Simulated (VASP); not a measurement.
# Band-edge properties of NaH

The runs below take NaH at its given cell and follow the band edges through several levels. The start is a cell from a database of measured crystal structures.

Main program and level: VASP 6.6.1; PBEsol; plane waves and PAW (Na_pv, H), in the first sound run; inputs show where later runs differ.

Report form: the programs' logs are mostly left out.

## (1) Set-up

Symmetry: Fm-3m, No. 225, cubic system. Conventional cell: a = 4.880 Å, b = 4.880 Å, c = 4.880 Å, α = 90.00°, β = 90.00°, γ = 90.00°. Na has 6 H at 2.44 Å nearest. Nearest to H lie 6 Na at 2.44 Å. Farther neighbours are not listed.

## (2) Relaxation of the atoms

The cell is kept as given; the atoms are relaxed first, so that no residual force shifts the band edges.

Input file INCAR:

```
SYSTEM = NaH
PREC = Accurate
ENCUT = 400
EDIFF = 1E-06
NELM = 100
ISMEAR = 0
SIGMA = 0.02
LREAL = .FALSE.
ALGO = Normal
GGA = PS
NBANDS = 10
LORBIT = 11
LWAVE = .FALSE.
LCHARG = .FALSE.
KPAR = 4
IBRION = 2
NSW = 40
ISIF = 2
EDIFFG = -0.005
```

Input file POSCAR:

```
NaH
1.0
    0.0000000000      2.4400000000      2.4400000000
    2.4400000000      0.0000000000      2.4400000000
    2.4400000000      2.4400000000      0.0000000000
Na H
1 1
Direct
    0.0000000000      0.0000000000      0.0000000000
    0.5000000000      0.5000000000      0.5000000000
```

Input file KPOINTS:

```
Automatic mesh
0
Gamma
10 10 10
0 0 0
```

The projector-augmented-wave data sets are Na_pv and H (PBE family, release 64).

Started as:

```
> mpirun -np 4 vasp_std
```

The job ended after 3 s (4 MPI ranks of AMD EPYC 7R13 (Zen 3), shared host; peak memory 0.42 GiB).

The gap is read on the k-mesh alone, so it is an upper bound where the band edges lie off the mesh. The PAW data sets were made with PBE, which is usual practice but a small mismatch for other functionals. The run keeps the 48 symmetry operations of its start, so it cannot find a distortion of lower symmetry.

The forces vanish from the start, and no atom moves.

Numbers from this step:

```
SCF cycles                     : 12
electrons                      : 8
bands                          : 10
irreducible k-points           : 47
symmetry operations            : 48
free energy (TOTEN)            : -5.078 eV
Fermi energy                   : -1.077 eV
pressure                       : -1.650 GPa
metallic                       : no
valence top at k               : -0.3, 0.5, 0.2
conduction bottom at k         : 0.5, 0, 0
least direct gap at k          : 0.5, 0, 0
gap on the k-mesh              : 3.534 eV
least direct gap on the k-mesh : 4.400 eV
```

## (3) Bands on a dense mesh

A dense even mesh and a path are solved together, since either alone can miss a band edge.

INCAR, as its differences from that of step 2:

```diff
@@ -10,3 +10,3 @@
 GGA = PS
-NBANDS = 10
+NBANDS = 16
 LORBIT = 11
@@ -15,5 +15,2 @@
 KPAR = 4
-IBRION = 2
-NSW = 40
 ISIF = 2
-EDIFFG = -0.005
```

POSCAR is that of step 2.

Input file KPOINTS:

```
Automatic mesh
0
Gamma
14 14 14
0 0 0
```

Input file KPOINTS_OPT:

```
Line mode
24
Line-mode
Reciprocal
  0.00000000   0.00000000   0.00000000 GAMMA
  0.50000000   0.00000000   0.50000000 X

  0.50000000   0.00000000   0.50000000 X
  0.50000000   0.25000000   0.75000000 W

  0.50000000   0.25000000   0.75000000 W
  0.37500000   0.37500000   0.75000000 K

  0.37500000   0.37500000   0.75000000 K
  0.00000000   0.00000000   0.00000000 GAMMA

  0.00000000   0.00000000   0.00000000 GAMMA
  0.50000000   0.50000000   0.50000000 L

  0.50000000   0.50000000   0.50000000 L
  0.62500000   0.25000000   0.62500000 U

  0.62500000   0.25000000   0.62500000 U
  0.50000000   0.25000000   0.75000000 W

  0.50000000   0.25000000   0.75000000 W
  0.50000000   0.50000000   0.50000000 L

  0.50000000   0.50000000   0.50000000 L
  0.37500000   0.37500000   0.75000000 K

  0.62500000   0.25000000   0.62500000 U
  0.50000000   0.00000000   0.50000000 X
```

Started as:

```
> mpirun -np 4 vasp_std
```

It took 14 s on 4 MPI ranks; peak memory 0.56 GiB.

This step gave:

| Quantity | Value |
| --- | --- |
| SCF cycles | 11 |
| bands | 16 |
| irreducible k-points | 104 |
| Fermi energy | -1.005 eV |
| pressure | -1.667 GPa |
| least gap on mesh and path | 3.516 eV |
| least direct gap on mesh and path | 4.4 eV |
| valence top at k | 0.5, 0.25, 0.75 |
| least direct gap at k | 0.5, 0.5, 0.5 |

The electronic bands at the labelled points (eV, zero at the valence-band top; v1 is the highest filled band, c1 the lowest empty one):

```csv
point,v1,c1,c2,c3,c4
Γ,-3.64,10.16,15.18,15.18,15.18
0.52 of the way,-2.20,7.07,11.09,11.48,11.48
X,-0.18,4.35,9.66,10.32,10.32
0.48 of the way,-0.10,4.67,7.56,8.86,13.12
W,0.00,5.73,5.73,8.06,15.92
0.48 of the way,-0.06,5.23,6.08,8.87,14.06
K,-0.12,5.04,6.06,10.91,11.41
0.48 of the way,-2.04,6.57,8.48,13.57,13.76
Γ,-3.64,10.16,15.18,15.18,15.18
0.48 of the way,-2.70,7.20,11.24,13.69,13.69
L,-0.88,3.52,10.43,13.05,13.05
0.48 of the way,-0.61,4.05,8.02,11.98,12.89
U,-0.12,5.04,6.06,10.91,11.41
0.48 of the way,-0.07,5.20,6.09,9.02,13.81
W,0.00,5.73,5.73,8.06,15.92
0.48 of the way,-0.47,4.35,7.38,10.50,14.56
L,-0.88,3.52,10.43,13.05,13.05
0.48 of the way,-0.61,4.05,8.02,11.98,12.89
K,-0.12,5.04,6.06,10.91,11.41
jump to U,-0.12,5.04,6.06,10.91,11.41
0.48 of the way,-0.13,4.54,7.71,10.48,10.85
X,-0.18,4.35,9.66,10.32,10.32
```

Of the projections kept (Na, H), the largest for each band there; the rest of the weight can lie on other orbitals:

```
point      v1       c1       c2       c3       c4
    Γ  H 0.61   H 0.73        -        -        -
    X  H 0.94  Na 0.93        -  Na 0.89  Na 0.89
    W  H 0.95  Na 0.92  Na 0.92  Na 0.96  Na 0.66
    K  H 0.94  Na 0.93  Na 0.93  Na 0.87  Na 0.85
    Γ  H 0.61   H 0.73        -        -        -
    L  H 0.84  Na 0.95   H 0.66   H 1.00   H 1.00
```

At this level the gap is 3.52 eV. At -1.7 GPa the cell is away from the equilibrium volume of this level: left free, it would shrink.

## (4) Effective masses

Masses follow from the curvature at each edge; two step lengths test the parabola and the numerical noise.

Input file INCAR:

```
SYSTEM = NaH
PREC = Accurate
ENCUT = 400
EDIFF = 1E-08
NELM = 100
ISMEAR = 0
SIGMA = 0.02
LREAL = .FALSE.
ALGO = Normal
GGA = PS
NBANDS = 10
LORBIT = 11
LWAVE = .FALSE.
LCHARG = .FALSE.
KPAR = 4
```

POSCAR is that of step 3.

Input file KPOINTS:

```
Automatic mesh
0
Gamma
10 10 10
0 0 0
```

Input file KPOINTS_OPT:

```
points round the band edges
26
Reciprocal
  0.5000000000   0.2500000000   0.7500000000 1
  0.5000000000   0.0000000000   0.0000000000 1
  0.5000000000   0.2468932955   0.7468932955 1
  0.5000000000   0.2531067045   0.7531067045 1
  0.4968932955   0.2500000000   0.7468932955 1
  0.5031067045   0.2500000000   0.7531067045 1
  0.4968932955   0.2468932955   0.7500000000 1
  0.5031067045   0.2531067045   0.7500000000 1
  0.5000000000   0.2383498582   0.7383498582 1
  0.5000000000   0.2616501418   0.7616501418 1
  0.4883498582   0.2500000000   0.7383498582 1
  0.5116501418   0.2500000000   0.7616501418 1
  0.4883498582   0.2383498582   0.7500000000 1
  0.5116501418   0.2616501418   0.7500000000 1
  0.5000000000  -0.0031067045  -0.0031067045 1
  0.5000000000   0.0031067045   0.0031067045 1
  0.4968932955   0.0000000000  -0.0031067045 1
  0.5031067045   0.0000000000   0.0031067045 1
  0.4968932955  -0.0031067045   0.0000000000 1
  0.5031067045   0.0031067045   0.0000000000 1
  0.5000000000  -0.0116501418  -0.0116501418 1
  0.5000000000   0.0116501418   0.0116501418 1
  0.4883498582   0.0000000000  -0.0116501418 1
  0.5116501418   0.0000000000   0.0116501418 1
  0.4883498582  -0.0116501418   0.0000000000 1
  0.5116501418   0.0116501418   0.0000000000 1
```

Started as:

```
> mpirun -np 4 vasp_std
```

Wall time 3.8 s (4 MPI ranks); peak memory 0.44 GiB; 13 s of CPU time.

Numbers from this step:

| Item | Value |
| --- | --- |
| SCF cycles | 14 |
| bands | 10 |
| irreducible k-points | 47 |
| Fermi energy | -1.077 eV |
| pressure | -1.653 GPa |
| least direct gap at k | 0.5, 0, 0 |

Central differences; holes have negative curvature. Effective masses along the Cartesian axes:

| edge | band from the gap | direction | step (Å⁻¹) | mass (electron masses) |
| --- | --- | --- | --- | --- |
| VBM | -1 | x | 0.008 | -3.467 |
| VBM | -1 | y | 0.008 | -1.077 |
| VBM | -1 | z | 0.008 | -1.077 |
| VBM | -1 | x | 0.03 | -3.474 |
| VBM | -1 | y | 0.03 | -1.16 |
| VBM | -1 | z | 0.03 | -1.16 |
| CBM | 1 | x | 0.008 | 0.4647 |
| CBM | 1 | y | 0.008 | 0.4647 |
| CBM | 1 | z | 0.008 | 0.4647 |
| CBM | 1 | x | 0.03 | 0.4651 |
| CBM | 1 | y | 0.03 | 0.4651 |
| CBM | 1 | z | 0.03 | 0.4651 |

The run ends at a pressure of -1.65 GPa.

## (5) Dielectric tensor, Born charges and zone-centre modes

Perturbation theory gives the screening, the Born charges and the zone-centre modes; it wants a tight threshold.

INCAR, as its differences from that of step 4:

```diff
@@ -15 +15,3 @@
 KPAR = 4
+IBRION = 8
+LEPSILON = .TRUE.
```

POSCAR is that of step 4.

Input file KPOINTS:

```
Automatic mesh
0
Gamma
14 14 14
0 0 0
```

Started as:

```
> mpirun -np 4 vasp_std
```

Run time: 91 s. Hardware: 4 MPI ranks; peak memory 0.9 GiB; 6 min of CPU time.

Energies printed during the response cycles are not total energies of the cell.

Numbers from this step:

```
irreducible k-points      : 104
pressure of the cell      : -1.653 GPa
largest force of the cell : 0 eV/Å
valence top at k          : -0.2857, 0.5, 0.2143
gap on the k-mesh         : 3.525 eV
```

Electronic dielectric tensor with local fields:

```
3.24 0.00 0.00
0.00 3.24 0.00
0.00 0.00 3.24
```

Ionic part of the static dielectric tensor:

```
7.81 0.00 0.00
0.00 7.81 0.00
0.00 0.00 7.81
```

Born effective charge (e), principal values of the symmetric part by kind of site:

| atom | atoms with these values | low | middle | high | mean |
| --- | --- | --- | --- | --- | --- |
| Na1 | 1 | 0.9736 | 0.9736 | 0.9736 | 0.9736 |
| H2 | 1 | -0.9736 | -0.9736 | -0.9736 | -0.9736 |

In full for Na1:

```
0.9736 0.0000 0.0000
0.0000 0.9736 0.0000
0.0000 0.0000 0.9736
```

Lines of the infrared spectrum (strongest = 100):

```csv
position (cm⁻¹),lines merged,"squared mode dipole, relative"
470,3,100
```

Transverse limit, no LO-TO splitting. The modes at Γ (shares of kinetic energy by element, %):

```
mode  frequency (cm⁻¹)  symmetry      IR  Na %  H %
   1              -2.8  acoustic  4.6e-5    96    4
   2              -2.8  acoustic  4.6e-5    96    4
   3              -2.8  acoustic  4.6e-5    96    4
   4             469.6       T1u    0.98     4   96
   5             469.6       T1u    0.98     4   96
   6             469.6       T1u    0.98     4   96
```

Displacements in mode 4 (469.6 cm⁻¹), the largest set to 1:
```
Na1  0.00  0.00 -0.04
H2   0.00  0.00  1.00
```

## (6) Bands on the mesh of the strain series

The unstrained gap is taken on the mesh of the strained cells, so that mesh errors cancel.

Input file INCAR:

```
SYSTEM = NaH
PREC = Accurate
ENCUT = 400
EDIFF = 1E-06
NELM = 100
ISMEAR = 0
SIGMA = 0.02
LREAL = .FALSE.
ALGO = Normal
GGA = PS
NBANDS = 16
LORBIT = 11
LWAVE = .FALSE.
LCHARG = .FALSE.
KPAR = 4
ISIF = 2
```

POSCAR is that of step 5.

Input file KPOINTS:

```
Automatic mesh
0
Gamma
10 10 10
0 0 0
```

Input file KPOINTS_OPT:

```
Line mode
16
Line-mode
Reciprocal
  0.00000000   0.00000000   0.00000000 GAMMA
  0.50000000   0.00000000   0.50000000 X

  0.50000000   0.00000000   0.50000000 X
  0.50000000   0.25000000   0.75000000 W

  0.50000000   0.25000000   0.75000000 W
  0.37500000   0.37500000   0.75000000 K

  0.37500000   0.37500000   0.75000000 K
  0.00000000   0.00000000   0.00000000 GAMMA

  0.00000000   0.00000000   0.00000000 GAMMA
  0.50000000   0.50000000   0.50000000 L

  0.50000000   0.50000000   0.50000000 L
  0.62500000   0.25000000   0.62500000 U

  0.62500000   0.25000000   0.62500000 U
  0.50000000   0.25000000   0.75000000 W

  0.50000000   0.25000000   0.75000000 W
  0.50000000   0.50000000   0.50000000 L

  0.50000000   0.50000000   0.50000000 L
  0.37500000   0.37500000   0.75000000 K

  0.62500000   0.25000000   0.62500000 U
  0.50000000   0.00000000   0.50000000 X
```

Started as:

```
> mpirun -np 4 vasp_std
```

The job ended after 9.2 s (4 MPI ranks; peak memory 0.48 GiB).

Numbers from this step:

* SCF cycles: 11
* bands: 16
* irreducible k-points: 47
* Fermi energy: -1.097 eV
* pressure: -1.668 GPa
* least direct gap on mesh and path: 4.400 eV
* valence top at k: 0.5, 0.25, 0.75
* least direct gap at k: 0.5, 0.5, 0.5

Electronic bands along the path, in eV, zero at the valence-band top; v1 is the highest filled band, c1 the lowest empty one:

```
          point     v1     c1     c2     c3     c4
              Γ  -3.64  10.16  15.18  15.18  15.18
0.53 of the way  -2.14   6.98  11.02  11.43  11.43
              X  -0.18   4.35   9.66  10.32  10.32
0.53 of the way  -0.08   4.74   7.33   8.71  13.52
              W   0.00   5.73   5.73   8.06  15.92
0.47 of the way  -0.06   5.23   6.08   8.84  14.13
              K  -0.12   5.04   6.06  10.91  11.41
0.47 of the way  -1.97   6.48   8.36  13.55  13.67
              Γ  -3.64  10.16  15.18  15.18  15.18
0.53 of the way  -2.49   6.64  11.05  13.55  13.55
              L  -0.88   3.52  10.43  13.05  13.05
0.47 of the way  -0.62   4.02   8.09  12.01  12.93
              U  -0.12   5.04   6.06  10.91  11.41
0.47 of the way  -0.07   5.19   6.09   9.06  13.75
              W   0.00   5.73   5.73   8.06  15.92
0.47 of the way  -0.46   4.38   7.31  10.42  14.59
              L  -0.88   3.52  10.43  13.05  13.05
0.47 of the way  -0.62   4.02   8.09  12.01  12.93
              K  -0.12   5.04   6.06  10.91  11.41
      jump to U  -0.12   5.04   6.06  10.91  11.41
0.47 of the way  -0.13   4.55   7.66  10.49  10.86
              X  -0.18   4.35   9.66  10.32  10.32
```

Of the projections kept (Na, H), the largest for each band there; the rest of the weight can lie on other orbitals:

```csv
point,v1,c1,c2,c3,c4
Γ,H 0.61,H 0.73,-,-,-
X,H 0.94,Na 0.93,-,Na 0.89,Na 0.89
W,H 0.95,Na 0.92,Na 0.92,Na 0.96,Na 0.66
K,H 0.94,Na 0.93,Na 0.93,Na 0.87,Na 0.85
Γ,H 0.61,H 0.73,-,-,-
L,H 0.84,Na 0.95,H 0.66,H 1.00,H 1.00
```

On this path the gap is indirect, 3.52 eV, with the valence top at W and the conduction bottom at L. The least direct gap is 4.40 eV.

## (7) Strained cell, atoms relaxed, strain hydrostatic -0.5 %

Strain can move atoms inside the cell where symmetry leaves them free, so a relaxation comes before the gap is read.

INCAR, as its differences from that of step 6:

```diff
@@ -10,3 +10,3 @@
 GGA = PS
-NBANDS = 16
+NBANDS = 10
 LORBIT = 11
@@ -15,2 +15,5 @@
 KPAR = 4
+IBRION = 2
+NSW = 30
 ISIF = 2
+EDIFFG = -0.003
```

Input file POSCAR:

```
NaH
1.0
    0.0000000000      2.4278000000      2.4278000000
    2.4278000000      0.0000000000      2.4278000000
    2.4278000000      2.4278000000      0.0000000000
Na H
1 1
Direct
    0.0000000000      0.0000000000      0.0000000000
    0.5000000000      0.5000000000      0.5000000000
```

KPOINTS is that of step 6.

Started as:

```
> mpirun -np 4 vasp_std
```

Wall time 3 s (4 MPI ranks); peak memory 0.42 GiB.

The forces vanish from the start, and no atom moves.

Numbers from this step:

```
bands                          : 10
free energy (TOTEN)            : -5.080 eV
Fermi energy                   : -0.9268 eV
pressure                       : -1.372 GPa
valence top at k               : -0.3, 0.5, 0.2
least direct gap at k          : 0.5, 0, 0
gap on the k-mesh              : 3.558 eV
least direct gap on the k-mesh : 4.430 eV
```

## (8) Bands of the strained cell, strain hydrostatic -0.5 %

The gap is read at the strained, relaxed geometry.

INCAR, as its differences from that of step 7:

```diff
@@ -10,3 +10,3 @@
 GGA = PS
-NBANDS = 10
+NBANDS = 16
 LORBIT = 11
@@ -15,5 +15,2 @@
 KPAR = 4
-IBRION = 2
-NSW = 30
 ISIF = 2
-EDIFFG = -0.003
```

POSCAR is that of step 7.

KPOINTS is that of step 7.

KPOINTS_OPT is that of step 6.

Started as:

```
> mpirun -np 4 vasp_std
```

Elapsed: 10 s, on 4 MPI ranks; peak memory 0.47 GiB; 39 s of CPU time.

Numbers from this step:

```yaml
bands: 16
fermi_energy: -0.965 eV
pressure: -1.375 GPa
least_gap_on_mesh_and_path: 3.539 eV
least_direct_gap_on_mesh_and_path: 4.429 eV
valence_top_at_k: 0.5, 0.25, 0.75
least_direct_gap_at_k: 0.5, 0.5, 0.5
```

The electronic bands at the labelled points (eV, zero at the valence-band top; v1 is the highest filled band, c1 the lowest empty one):

| point | v1 | c1 | c2 | c3 | c4 |
| --- | --- | --- | --- | --- | --- |
| Γ | -3.69 | 10.29 | 15.29 | 15.29 | 15.29 |
| 0.53 of the way | -2.17 | 7.05 | 11.09 | 11.52 | 11.52 |
| X | -0.18 | 4.38 | 9.72 | 10.41 | 10.41 |
| 0.47 of the way | -0.10 | 4.68 | 7.67 | 8.99 | 13.14 |
| W | 0.00 | 5.77 | 5.77 | 8.15 | 16.09 |
| 0.47 of the way | -0.06 | 5.27 | 6.13 | 8.92 | 14.27 |
| K | -0.12 | 5.07 | 6.11 | 11.00 | 11.53 |
| 0.53 of the way | -2.36 | 7.09 | 9.14 | 13.78 | 14.31 |
| Γ | -3.69 | 10.29 | 15.29 | 15.29 | 15.29 |
| 0.53 of the way | -2.52 | 6.70 | 11.15 | 13.66 | 13.66 |
| L | -0.89 | 3.54 | 10.53 | 13.14 | 13.14 |
| 0.47 of the way | -0.63 | 4.05 | 8.16 | 12.11 | 13.06 |
| U | -0.12 | 5.07 | 6.11 | 11.00 | 11.53 |
| 0.53 of the way | -0.06 | 5.27 | 6.13 | 8.92 | 14.27 |
| W | 0.00 | 5.77 | 5.77 | 8.15 | 16.09 |
| 0.53 of the way | -0.55 | 4.22 | 7.79 | 11.00 | 14.53 |
| L | -0.89 | 3.54 | 10.53 | 13.14 | 13.14 |
| 0.53 of the way | -0.56 | 4.20 | 7.73 | 11.93 | 12.82 |
| K | -0.12 | 5.07 | 6.11 | 11.00 | 11.53 |
| jump to U | -0.12 | 5.07 | 6.11 | 11.00 | 11.53 |
| 0.47 of the way | -0.13 | 4.58 | 7.72 | 10.58 | 10.97 |
| X | -0.18 | 4.38 | 9.72 | 10.41 | 10.41 |

Of the projections kept (Na, H), the largest for each band there; the rest of the weight can lie on other orbitals:

```
point      v1       c1       c2       c3       c4
    Γ  H 0.61   H 0.73        -        -        -
    X  H 0.93  Na 0.93        -  Na 0.89  Na 0.89
    W  H 0.95  Na 0.92  Na 0.92  Na 0.96  Na 0.66
    K  H 0.94  Na 0.93  Na 0.93  Na 0.87  Na 0.85
    Γ  H 0.61   H 0.73        -        -        -
    L  H 0.84  Na 0.95   H 0.66   H 1.00   H 1.00
```

The path shows an indirect gap of 3.54 eV (valence top at W, conduction bottom at L). The least direct gap is 4.43 eV.

## (9) Strained cell, atoms relaxed, strain hydrostatic 0.5 %

INCAR, as its differences from that of step 8:

```diff
@@ -10,3 +10,3 @@
 GGA = PS
-NBANDS = 16
+NBANDS = 10
 LORBIT = 11
@@ -15,2 +15,5 @@
 KPAR = 4
+IBRION = 2
+NSW = 30
 ISIF = 2
+EDIFFG = -0.003
```

Input file POSCAR:

```
NaH
1.0
    0.0000000000      2.4522000000      2.4522000000
    2.4522000000      0.0000000000      2.4522000000
    2.4522000000      2.4522000000      0.0000000000
Na H
1 1
Direct
    0.0000000000      0.0000000000      0.0000000000
    0.5000000000      0.5000000000      0.5000000000
```

KPOINTS is that of step 8.

Started as:

```
> mpirun -np 4 vasp_std
```

Run time: 3.4 s. Hardware: 4 MPI ranks; peak memory 0.42 GiB.

The forces vanish from the start, and no atom moves.

## (10) Bands of the strained cell, strain hydrostatic 0.5 %

INCAR, as its differences from that of step 9:

```diff
@@ -10,3 +10,3 @@
 GGA = PS
-NBANDS = 10
+NBANDS = 16
 LORBIT = 11
@@ -15,5 +15,2 @@
 KPAR = 4
-IBRION = 2
-NSW = 30
 ISIF = 2
-EDIFFG = -0.003
```

POSCAR is that of step 9.

KPOINTS is that of step 9.

KPOINTS_OPT is that of step 8.

Started as:

```
> mpirun -np 4 vasp_std
```

It took 9.6 s on 4 MPI ranks; peak memory 0.47 GiB.

The run ends at a pressure of -1.94 GPa.

## (11) Strained cell, atoms relaxed, strain along x -0.5 %

INCAR, as its differences from that of step 10:

```diff
@@ -10,3 +10,3 @@
 GGA = PS
-NBANDS = 16
+NBANDS = 10
 LORBIT = 11
@@ -15,2 +15,5 @@
 KPAR = 4
+IBRION = 2
+NSW = 30
 ISIF = 2
+EDIFFG = -0.003
```

Input file POSCAR:

```
NaH
1.0
    0.0000000000      2.4400000000      2.4400000000
    2.4278000000      0.0000000000      2.4400000000
    2.4278000000      2.4400000000      0.0000000000
Na H
1 1
Direct
    0.0000000000      0.0000000000      0.0000000000
    0.5000000000      0.5000000000      0.5000000000
```

KPOINTS is that of step 10.

Started as:

```
> mpirun -np 4 vasp_std
```

Elapsed: 5 s, on 4 MPI ranks; peak memory 0.46 GiB.

The run keeps the 16 symmetry operations of its start, so it cannot find a distortion of lower symmetry.

The forces vanish from the start, and no atom moves.

## (12) Bands of the strained cell, strain along x -0.5 %

INCAR, as its differences from that of step 11:

```diff
@@ -10,3 +10,3 @@
 GGA = PS
-NBANDS = 10
+NBANDS = 16
 LORBIT = 11
@@ -15,5 +15,2 @@
 KPAR = 4
-IBRION = 2
-NSW = 30
 ISIF = 2
-EDIFFG = -0.003
```

POSCAR is that of step 11.

KPOINTS is that of step 11.

Input file KPOINTS_OPT:

```
Line mode
16
Line-mode
Reciprocal
  0.00000000   0.00000000   0.00000000 GAMMA
  0.50000000   0.00000000   0.50000000 X

  0.50000000   0.00000000   0.50000000 X
  0.75251888   0.25251888   0.50000000 Y

  0.75251888   0.25251888   0.50000000 Y
  0.75251888   0.37625944   0.37625944 S

  0.75251888   0.37625944   0.37625944 S
  0.00000000   0.00000000   0.00000000 GAMMA

  0.00000000   0.00000000   0.00000000 GAMMA
  0.00000000  -0.50000000  -0.50000000 Z

  0.00000000  -0.50000000  -0.50000000 Z
  0.24748112  -0.37625944  -0.37625944 S1

  0.24748112  -0.37625944  -0.37625944 S1
  0.50000000   0.00000000   0.00000000 N

  0.50000000   0.00000000   0.00000000 N
  0.50000000  -0.25000000   0.25000000 P

  0.50000000  -0.25000000   0.25000000 P
  0.24748112  -0.50000000  -0.25251888 Y1

  0.24748112  -0.50000000  -0.25251888 Y1
  0.00000000  -0.50000000  -0.50000000 Z

  0.50000000   0.00000000   0.50000000 X
  0.50000000  -0.25000000   0.25000000 P
```

Started as:

```
> mpirun -np 4 vasp_std
```

Wall time 12 s (4 MPI ranks); peak memory 0.56 GiB.

The run ends at a pressure of -1.57 GPa.

(Continued in part 2 of 2.)

[Lines on the potential files, build, host, timing and source positions are cut from VASP's logs without a mark.]

[Logs are printed without paths, hosts, clocks, repeated set-up lines and the standing remarks that a program may print on its own settings, such as how far it seeks lower states.]

[Hosts, paths, dates, database ids (printed as entryN), source tags and the programs' standing remarks are cut or masked in the printed files.]

[In band tables of VASP the shares of atoms and orbitals are scaled to a sum of 1 inside the atoms' spheres.]
